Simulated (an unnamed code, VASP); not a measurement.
# Cross-check of Te7Pd20 (R-3) between VASP and the unnamed code, part 2 of 3

Aim: how closely do two programs agree when they are given the same cell, functional and k mesh? Of the first pair: The structure shown is the start of the unnamed-code relaxation below; VASP solves that cell, so the two are compared at the walk's first step.

VASP 6.6.1 and the unnamed code.

So far: Set-up; the unnamed code: relaxation, r2SCAN.

### Step 3. VASP: single point, r2SCAN, start cell, pair 1

Level of this step: r2SCAN; plane waves and PAW (Te, Pd) (VASP).

The same cell, functional, mesh and smearing now go to VASP, with its own data sets.

Lines of VASP's logs that name or quote its potential files are left out.

INCAR reads:

```
SYSTEM = Te7Pd20
PREC = Accurate
ENCUT = 440
EDIFF = 1E-06
NELM = 120
ISMEAR = -1
SIGMA = 0.05
LREAL = .FALSE.
ALGO = Normal
METAGGA = R2SCAN
LASPH = .TRUE.
NBANDS = 140
LORBIT = 11
LWAVE = .FALSE.
LCHARG = .FALSE.
ISIF = 2
GGA_COMPAT = .FALSE.
LMIXTAU = .TRUE.
KPAR = 4
```

POSCAR reads:

```
Te7Pd20
1.0
    5.9748830000      3.4496000000      3.7602190000
   -5.9748830000      3.4496000000      3.7602190000
    0.0000000000     -6.8992010000      3.7602190000
Te Pd
7 20
Direct
    0.0000000000      0.0000000000      0.0000000000
    0.8810271737      0.4542055185      0.7228175171
    0.7228175171      0.8810271737      0.4542055185
    0.4542055185      0.7228175171      0.8810271737
    0.1189728263      0.5457944815      0.2771824829
    0.2771824829      0.1189728263      0.5457944815
    0.5457944815      0.2771824829      0.1189728263
    0.3802704931      0.3802704931      0.3802704931
    0.6197295069      0.6197295069      0.6197295069
    0.3290175897      0.0117404314      0.2202062472
    0.2202062472      0.3290175897      0.0117404314
    0.0117404314      0.2202062472      0.3290175897
    0.6709824103      0.9882595686      0.7797937528
    0.7797937528      0.6709824103      0.9882595686
    0.9882595686      0.7797937528      0.6709824103
    0.1439702663      0.6827707632      0.9882447465
    0.9882447465      0.1439702663      0.6827707632
    0.6827707632      0.9882447465      0.1439702663
    0.8560297337      0.3172292368      0.0117552535
    0.0117552535      0.8560297337      0.3172292368
    0.3172292368      0.0117552535      0.8560297337
    0.6834383561      0.2232387684      0.4572817300
    0.4572817300      0.6834383561      0.2232387684
    0.2232387684      0.4572817300      0.6834383561
    0.3165616439      0.7767612316      0.5427182700
    0.5427182700      0.3165616439      0.7767612316
    0.7767612316      0.5427182700      0.3165616439
```

KPOINTS reads:

```
Automatic mesh
0
Gamma
5 5 5
0 0 0
```

Potentials, in the order of the species: Te and Pd (PBE family, release 64).

On the command line:

```console
mpirun -np 4 vasp_std
```

Numbers of over 12 decimals in the logs are rounded to 6 here.

Log:

```text
[banner, memory and clock lines left out]
running    4 mpi-ranks, on    1 nodes
 distrk:  each k-point on    1 cores,    4 groups
 distr:  one band on    1 cores,    1 groups

 POSCAR found type information on POSCAR TePd
 POSCAR found :  2 types and      27 ions
|                                                                             |
|               ----> ADVICE to this user running VASP <----                  |
|                                                                             |
|     You have a (more or less) 'large supercell' and for larger cells it     |
|     might be more efficient to use real-space projection operators.         |
|     Therefore, try LREAL= Auto in the INCAR file.                           |
|     Mind: For very accurate calculation, you might also keep the            |
|     reciprocal projection scheme (i.e. LREAL=.FALSE.).                      |
|                                                                             |

|                                                                             |
|               ----> ADVICE to this user running VASP <----                  |
|                                                                             |
|     You enforced a specific xc type in the INCAR file but a different       |
|     [... a line on the potential file left out ...]
|     I HOPE YOU KNOW WHAT YOU ARE DOING!                                     |
|                                                                             |

 LDA part: xc-table for (None), standard interpolation
 POSCAR, INCAR and KPOINTS ok, starting setup
 FFT: planning ... GRIDC
 FFT: planning ... GRID_SOFT
 FFT: planning ... GRID
 WAVECAR not read
 entering main loop
       N       E                     dE             d eps       ncg     rms          rms(c)
DAV:   1     0.964220538704E+03    0.96422E+03   -0.10896E+05  6440   0.148E+03
DAV:   2    -0.621174433424E+03   -0.15854E+04   -0.15163E+04  6856   0.341E+02
DAV:   3    -0.707146866766E+03   -0.85972E+02   -0.82107E+02  7380   0.728E+01
DAV:   4    -0.709341115672E+03   -0.21942E+01   -0.21770E+01  7120   0.118E+01
DAV:   5    -0.709399234406E+03   -0.58119E-01   -0.58038E-01  7664   0.187E+00    0.393E+01
DAV:   6    -0.667227129088E+03    0.42172E+02   -0.35501E+01  6668   0.242E+01    0.213E+01
DAV:   7    -0.642067652795E+03    0.25159E+02   -0.10949E+01  7160   0.120E+01    0.908E+00
DAV:   8    -0.643927207757E+03   -0.18596E+01   -0.92637E+00  6896   0.121E+01    0.803E+00
DAV:   9    -0.643655596513E+03    0.27161E+00   -0.30856E+00  6748   0.733E+00    0.127E+00
DAV:  10    -0.644029360114E+03   -0.37376E+00   -0.22530E-01  6956   0.203E+00    0.662E-01
DAV:  11    -0.644703171246E+03   -0.67381E+00   -0.43614E-01  6860   0.183E+00    0.856E-01
DAV:  12    -0.644693940426E+03    0.92308E-02   -0.17642E-02  6748   0.514E-01    0.485E-01
DAV:  13    -0.644661745874E+03    0.32195E-01   -0.13483E-02  6804   0.301E-01    0.375E-01
DAV:  14    -0.644708183783E+03   -0.46438E-01   -0.33046E-02  6680   0.486E-01    0.466E-01
DAV:  15    -0.644706373155E+03    0.18106E-02   -0.78044E-03  6680   0.315E-01    0.340E-01
DAV:  16    -0.644699157122E+03    0.72160E-02   -0.45459E-03  7004   0.177E-01    0.354E-01
DAV:  17    -0.644702382692E+03   -0.32256E-02   -0.63808E-04  6728   0.838E-02    0.113E-01
DAV:  18    -0.644706754532E+03   -0.43718E-02   -0.38415E-03  6916   0.164E-01    0.141E-01
DAV:  19    -0.644706832126E+03   -0.77594E-04   -0.19462E-04  6928   0.403E-02    0.467E-02
DAV:  20    -0.644706824283E+03    0.78429E-05   -0.11547E-05  6872   0.124E-02    0.184E-02
DAV:  21    -0.644706827071E+03   -0.27881E-05   -0.35930E-05  6808   0.163E-02    0.172E-02
DAV:  22    -0.644706835673E+03   -0.86021E-05   -0.17759E-05  6688   0.127E-02    0.705E-03
DAV:  23    -0.644706835951E+03   -0.27776E-06   -0.94348E-07  3476   0.257E-03
   1 F= -.64470684E+03 E0= -.64465187E+03  d E =-.109927E+00
```

Hardware: 4 MPI ranks of Intel Xeon at 2.80GHz (Skylake/Cascade Lake), shared host.

From OUTCAR (step 3):

```text
ion  position               nearest neighbor table
   1  0.000  0.000  0.000-  11 2.86  14 2.86  13 2.86  10 2.86  12 2.86  15 2.86  18 2.89  21 2.89
                            19 2.89  16 2.89  20 2.89  17 2.89
   2  0.881  0.454  0.723-  22 2.64  15 2.68  19 2.68   9 2.68  17 2.69  24 2.75  14 2.78  26 2.83
                            16 2.86  27 3.38
   3  0.723  0.881  0.454-  23 2.64  13 2.68  20 2.68   9 2.68  18 2.69  22 2.75  15 2.78  27 2.83
                            17 2.86  25 3.38
   4  0.454  0.723  0.881-  24 2.64  14 2.68  21 2.68   9 2.68  16 2.69  23 2.75  13 2.78  25 2.83
                            18 2.86  26 3.38
   5  0.119  0.546  0.277-  25 2.64  12 2.68  16 2.68   8 2.68  20 2.69  27 2.75  11 2.78  23 2.83
                            19 2.86  24 3.38
   6  0.277  0.119  0.546-  26 2.64  10 2.68  17 2.68   8 2.68  21 2.69  25 2.75  12 2.78  24 2.83
                            20 2.86  22 3.38
   7  0.546  0.277  0.119-  27 2.64  11 2.68  18 2.68   8 2.68  19 2.69  26 2.75  10 2.78  22 2.83
                            21 2.86  23 3.38
   8  0.380  0.380  0.380-   6 2.68   5 2.68   7 2.68   9 2.70  23 2.87  22 2.87  24 2.87  12 2.91
                            10 2.91  11 2.91  27 3.32  25 3.32  26 3.32
   9  0.620  0.620  0.620-   3 2.68   2 2.68   4 2.68   8 2.70  26 2.87  25 2.87  27 2.87  15 2.91
                            13 2.91  14 2.91  24 3.32  22 3.32  23 3.32
  10  0.329  0.012  0.220-   6 2.68   7 2.78  21 2.85   1 2.86  20 2.87   8 2.91  23 2.91  16 2.94
                            18 2.96  22 3.15  12 3.34  11 3.34  25 3.37
  11  0.220  0.329  0.012-   7 2.68   5 2.78  19 2.85   1 2.86  21 2.87   8 2.91  24 2.91  17 2.94
                            16 2.96  23 3.15  10 3.34  12 3.34  26 3.37
  12  0.012  0.220  0.329-   5 2.68   6 2.78  20 2.85   1 2.86  19 2.87   8 2.91  22 2.91  18 2.94
                            17 2.96  24 3.15  10 3.34  11 3.34  27 3.37
  13  0.671  0.988  0.780-   3 2.68   4 2.78  18 2.85   1 2.86  17 2.87   9 2.91  26 2.91  19 2.94
                            21 2.96  25 3.15  15 3.34  14 3.34  22 3.37
  14  0.780  0.671  0.988-   4 2.68   2 2.78  16 2.85   1 2.86  18 2.87   9 2.91  27 2.91  20 2.94
                            19 2.96  26 3.15  13 3.34  15 3.34  23 3.37
  15  0.988  0.780  0.671-   2 2.68   3 2.78  17 2.85   1 2.86  16 2.87   9 2.91  25 2.91  21 2.94
                            20 2.96  27 3.15  13 3.34  14 3.34  24 3.37
  16  0.144  0.683  0.988-   5 2.68   4 2.69  23 2.84  14 2.85   2 2.86  15 2.87   1 2.89  10 2.94
                            24 2.96  11 2.96  21 3.13  20 3.13  19 3.42
  17  0.988  0.144  0.683-   6 2.68   2 2.69  24 2.84  15 2.85   3 2.86  13 2.87   1 2.89  11 2.94
                            22 2.96  12 2.96  21 3.13  19 3.13  20 3.42
  18  0.683  0.988  0.144-   7 2.68   3 2.69  22 2.84  13 2.85   4 2.86  14 2.87   1 2.89  12 2.94
                            23 2.96  10 2.96  19 3.13  20 3.13  21 3.42
  19  0.856  0.317  0.012-   2 2.68   7 2.69  26 2.84  11 2.85   5 2.86  12 2.87   1 2.89  13 2.94
                            27 2.96  14 2.96  18 3.13  17 3.13  16 3.42
  20  0.012  0.856  0.317-   3 2.68   5 2.69  27 2.84  12 2.85   6 2.86  10 2.87   1 2.89  14 2.94
                            25 2.96  15 2.96  18 3.13  16 3.13  17 3.42
  21  0.317  0.012  0.856-   4 2.68   6 2.69  25 2.84  10 2.85   7 2.86  11 2.87   1 2.89  15 2.94
                            26 2.96  13 2.96  16 3.13  17 3.13  18 3.42
  22  0.683  0.223  0.457-   2 2.64   3 2.75   7 2.83  18 2.84   8 2.87  12 2.91  27 2.93  26 2.93
                            17 2.96  10 3.15   9 3.32  13 3.37   6 3.38
  23  0.457  0.683  0.223-   3 2.64   4 2.75   5 2.83  16 2.84   8 2.87  10 2.91  27 2.93  25 2.93
                            18 2.96  11 3.15   9 3.32  14 3.37   7 3.38
  24  0.223  0.457  0.683-   4 2.64   2 2.75   6 2.83  17 2.84   8 2.87  11 2.91  25 2.93  26 2.93
                            16 2.96  12 3.15   9 3.32  15 3.37   5 3.38
  25  0.317  0.777  0.543-   5 2.64   6 2.75   4 2.83  21 2.84   9 2.87  15 2.91  24 2.93  23 2.93
                            20 2.96  13 3.15   8 3.32  10 3.37   3 3.38
  26  0.543  0.317  0.777-   6 2.64   7 2.75   2 2.83  19 2.84   9 2.87  13 2.91  24 2.93  22 2.93
                            21 2.96  14 3.15   8 3.32  11 3.37   4 3.38
  27  0.777  0.543  0.317-   7 2.64   5 2.75   3 2.83  20 2.84   9 2.87  14 2.91  22 2.93  23 2.93
                            19 2.96  15 3.15   8 3.32  12 3.37   2 3.38

  LATTYP: Found a trigonal (rhomboedric) cell.
 ALAT       =     7.8573673305
 COS(alpha) =    -0.1564709382

 Subroutine GETGRP returns: Found  6 space group operations
 (whereof  6 operations were pure point group operations)

The static configuration has the point symmetry S_6 .

 Found     23 irreducible k-points:

   k-points           NKPTS =     23   k-points in BZ     NKDIM =     23   number of bands    NBANDS=    140

   dimension x,y,z NGX =    54 NGY =   54 NGZ =   54
   dimension x,y,z NGXF=   108 NGYF=  108 NGZF=  108

   ENCUT  =  440.0 eV  32.34 Ry    5.69 a.u.  13.44 13.44 13.44*2*pi/ulx,y,z

   NELECT =     242.0000    total number of electrons

 k-points in reciprocal lattice and weights: Automatic mesh
   0.00000000  0.00000000  0.00000000       0.008
   0.20000000  0.00000000  0.00000000       0.048
   0.40000000  0.00000000  0.00000000       0.048
   0.20000000  0.20000000  0.00000000       0.048
   0.40000000  0.20000000  0.00000000       0.048
  -0.40000000 -0.00000000 -0.20000000       0.048
  -0.40000000  0.20000000 -0.00000000       0.048
   0.40000000  0.00000000 -0.20000000       0.048
  -0.20000000  0.20000000  0.00000000       0.048
[...]
0.40000000  0.40000000  0.40000000       0.016
  -0.40000000  0.40000000  0.40000000       0.048

 average (electrostatic) potential at core
       1 -90.5774       2 -90.5272       3 -90.5272       4 -90.5272       5 -90.5272
       6 -90.5272       7 -90.5272       8 -75.1264       9 -75.1264      10 -74.9400
      11 -74.9400      12 -74.9400      13 -74.9400      14 -74.9400      15 -74.9400
      16 -75.3072      17 -75.3072      18 -75.3072      19 -75.3072      20 -75.3072
      21 -75.3072      22 -75.0291      23 -75.0291      24 -75.0291      25 -75.0291
      26 -75.0291      27 -75.0291

 E-fermi :  10.1923

 k-point     1 :       0.0000    0.0000    0.0000
  band No.  band energies     occupation
    ...
    118       9.4724      2.00000
    119       9.6359      1.99997
    120       9.9436      1.98626
    121       9.9436      1.98626
    122      10.1107      1.67257
    123      10.3511      0.08016
    124      10.6749      0.00013
    125      10.6749      0.00013
    126      10.6818      0.00011
    127      11.6505      0.00000
    ...

 k-point     2 :       0.2000    0.0000    0.0000
  band No.  band energies     occupation
    ...
    118       9.5119      2.00000
    119       9.6277      1.99998
    120      10.0950      1.75000
    121      10.1345      1.52102
    122      10.1595      1.31632
    123      10.3667      0.05926
    124      10.6441      0.00024
    125      10.8320      0.00001
    126      11.0408      0.00000
    127      11.5388      0.00000
    ...

 k-point     3 :       0.4000    0.0000    0.0000
  band No.  band energies     occupation
    ...
    118       9.6236      1.99998
    119       9.7043      1.99988
    120       9.9977      1.96001
    121      10.0991      1.73125
    122      10.2097      0.82759
    123      10.5701      0.00104
    124      10.8510      0.00000
    125      11.0360      0.00000
    126      11.2347      0.00000
    127      11.3928      0.00000
    ...

  Total       -0.1340374     -0.1340374      0.0412919     -0.0000000     -0.0000000      0.0000000
  in kB       -0.4618213     -0.4618213      0.1422700     -0.0000001     -0.0000000      0.0000000
  external PRESSURE =      -0.2604575 kB  Pullay stress =       0.0000000 kB

  energy-cutoff  :      440.00
  volume of cell :      465.01
      direct lattice vectors                 reciprocal lattice vectors
     5.974883000  3.449600000  3.760219000     0.083683647  0.048314776  0.088647323
    -5.974883000  3.449600000  3.760219000    -0.083683647  0.048314776  0.088647323
     0.000000000 -6.899201000  3.760219000     0.000000000 -0.096629552  0.088647310

 POSITION                                       TOTAL-FORCE (eV/Angst)
 -----------------------------------------------------------------------------------
      0.00000      0.00000      0.00000        -0.000000      0.000000     -0.000000
      2.55021     -0.38084      7.73872         0.010231      0.009687     -0.020948
     -0.94528      2.39897      7.73872        -0.013505      0.004017     -0.020948
     -1.60493     -2.01812      7.73872         0.003274     -0.013704     -0.020948
     -2.55021      0.38084      3.54194        -0.010231     -0.009687      0.020948
      0.94528     -2.39897      3.54194         0.013505     -0.004017      0.020948
      1.60493      2.01812      3.54194        -0.003274      0.013704      0.020948
      0.00000     -0.00000      4.28970         0.000000     -0.000000      0.002205
      0.00000     -0.00000      6.99096         0.000000      0.000000     -0.002205
      1.89569     -0.34377      2.10935        -0.014235     -0.001546     -0.026033
     -0.65014      1.81360      2.10935         0.008457     -0.011555     -0.026033
     -1.24556     -1.46984      2.10935         0.005779      0.013101     -0.026033
     -1.89569      0.34377      9.17131         0.014235      0.001546      0.026033
      0.65014     -1.81360      9.17131        -0.008457      0.011555      0.026033
      1.24556      1.46983      9.17131        -0.005779     -0.013101      0.026033
     -3.21927     -3.96617      6.82474         0.003166      0.003513     -0.003116
      5.04444     -0.80488      6.82474        -0.004625      0.000985     -0.003116
     -1.82517      4.77106      6.82474         0.001459     -0.004498     -0.003116
      3.21927      3.96617      4.45591        -0.003166     -0.003513      0.003116
     -5.04444      0.80488      4.45591         0.004625     -0.000985      0.003116
      1.82517     -4.77106      4.45591        -0.001459      0.004498      0.003116
      2.74964     -0.02721      5.12878        -0.003100      0.017255      0.009129
     -1.35126      2.39486      5.12878        -0.013393     -0.011312      0.009129
     -1.39838     -2.36766      5.12878         0.016493     -0.005943      0.009129
     -2.74964      0.02720      6.15187         0.003100     -0.017255     -0.009129
      1.35126     -2.39486      6.15187         0.013393      0.011312     -0.009129
      1.39838      2.36765      6.15187        -0.016493      0.005943     -0.009129
 -----------------------------------------------------------------------------------
    total drift:                                0.000000      0.000000      0.000000

  FREE ENERGIE OF THE ION-ELECTRON SYSTEM (eV)
  ---------------------------------------------------
  free  energy   TOTEN  =      -644.7068359508 eV

  energy  without entropy=     -644.5969090685  energy(sigma->0) =     -644.65187251

 total charge
# of ion       s       p       d       tot
------------------------------------------
    1        1.374   1.793   0.132   3.299
    2        1.356   1.858   0.154   3.369
    3        1.356   1.858   0.154   3.369
    4        1.356   1.858   0.154   3.369
    5        1.356   1.858   0.154   3.369
    6        1.356   1.858   0.154   3.369
    7        1.356   1.858   0.154   3.369
    8        0.437   0.450   8.675   9.562
    9        0.437   0.450   8.675   9.562
   10        0.388   0.374   8.678   9.439
   11        0.388   0.374   8.678   9.439
   12        0.388   0.374   8.678   9.439
   13        0.388   0.374   8.678   9.439
   14        0.388   0.374   8.678   9.439
   15        0.388   0.374   8.678   9.439
   16        0.417   0.436   8.657   9.510
   17        0.417   0.436   8.657   9.510
   18        0.417   0.436   8.657   9.510
   19        0.417   0.436   8.657   9.510
   20        0.417   0.436   8.657   9.510
   21        0.417   0.436   8.657   9.510
   22        0.407   0.392   8.659   9.458
   23        0.407   0.392   8.659   9.458
   24        0.407   0.392   8.659   9.458
   25        0.407   0.392   8.659   9.458
   26        0.407   0.392   8.659   9.458
   27        0.407   0.392   8.659   9.458
--------------------------------------------------
tot         17.658  21.055 174.369 213.082

[... 3 further parts left out ...]
```

The run ends at a pressure of -0.03 GPa, with forces up to 0.030 eV/Å.

### Step 4. Differences

Known differences besides the potentials themselves: VASP keeps PBE cores, the unnamed code makes them for the functional; the data sets hold 472 valence electrons in the unnamed code (on its default PAW (the set named soft_2) files) and 242 in VASP; the cutoff is 500 eV in the unnamed code and 440 eV in VASP. Total energies have different zeros and are not compared.

The largest component of a force difference here is 9 meV/Å.

### Step 5. The unnamed code: relaxation, r2SCAN

This run makes the geometry at which the two programs are then compared.

The structure compared here is the end of the unnamed-code relaxation.

This is the run of step 2 again, met here at its other cell.

(Continued in part 3 of 3.)

[Lines on the potential files, build, host, timing and source positions are cut from VASP's logs without a mark.]

[Logs are printed without paths, hosts, clocks, repeated set-up lines and the standing remarks that a program may print on its own settings, such as how far it seeks lower states.]

[Hosts, paths, dates, database ids (printed as entryN), source tags and the programs' standing remarks are cut or masked in the printed files.]

[VASP runs that did not converge can be left out without a line of their own.]
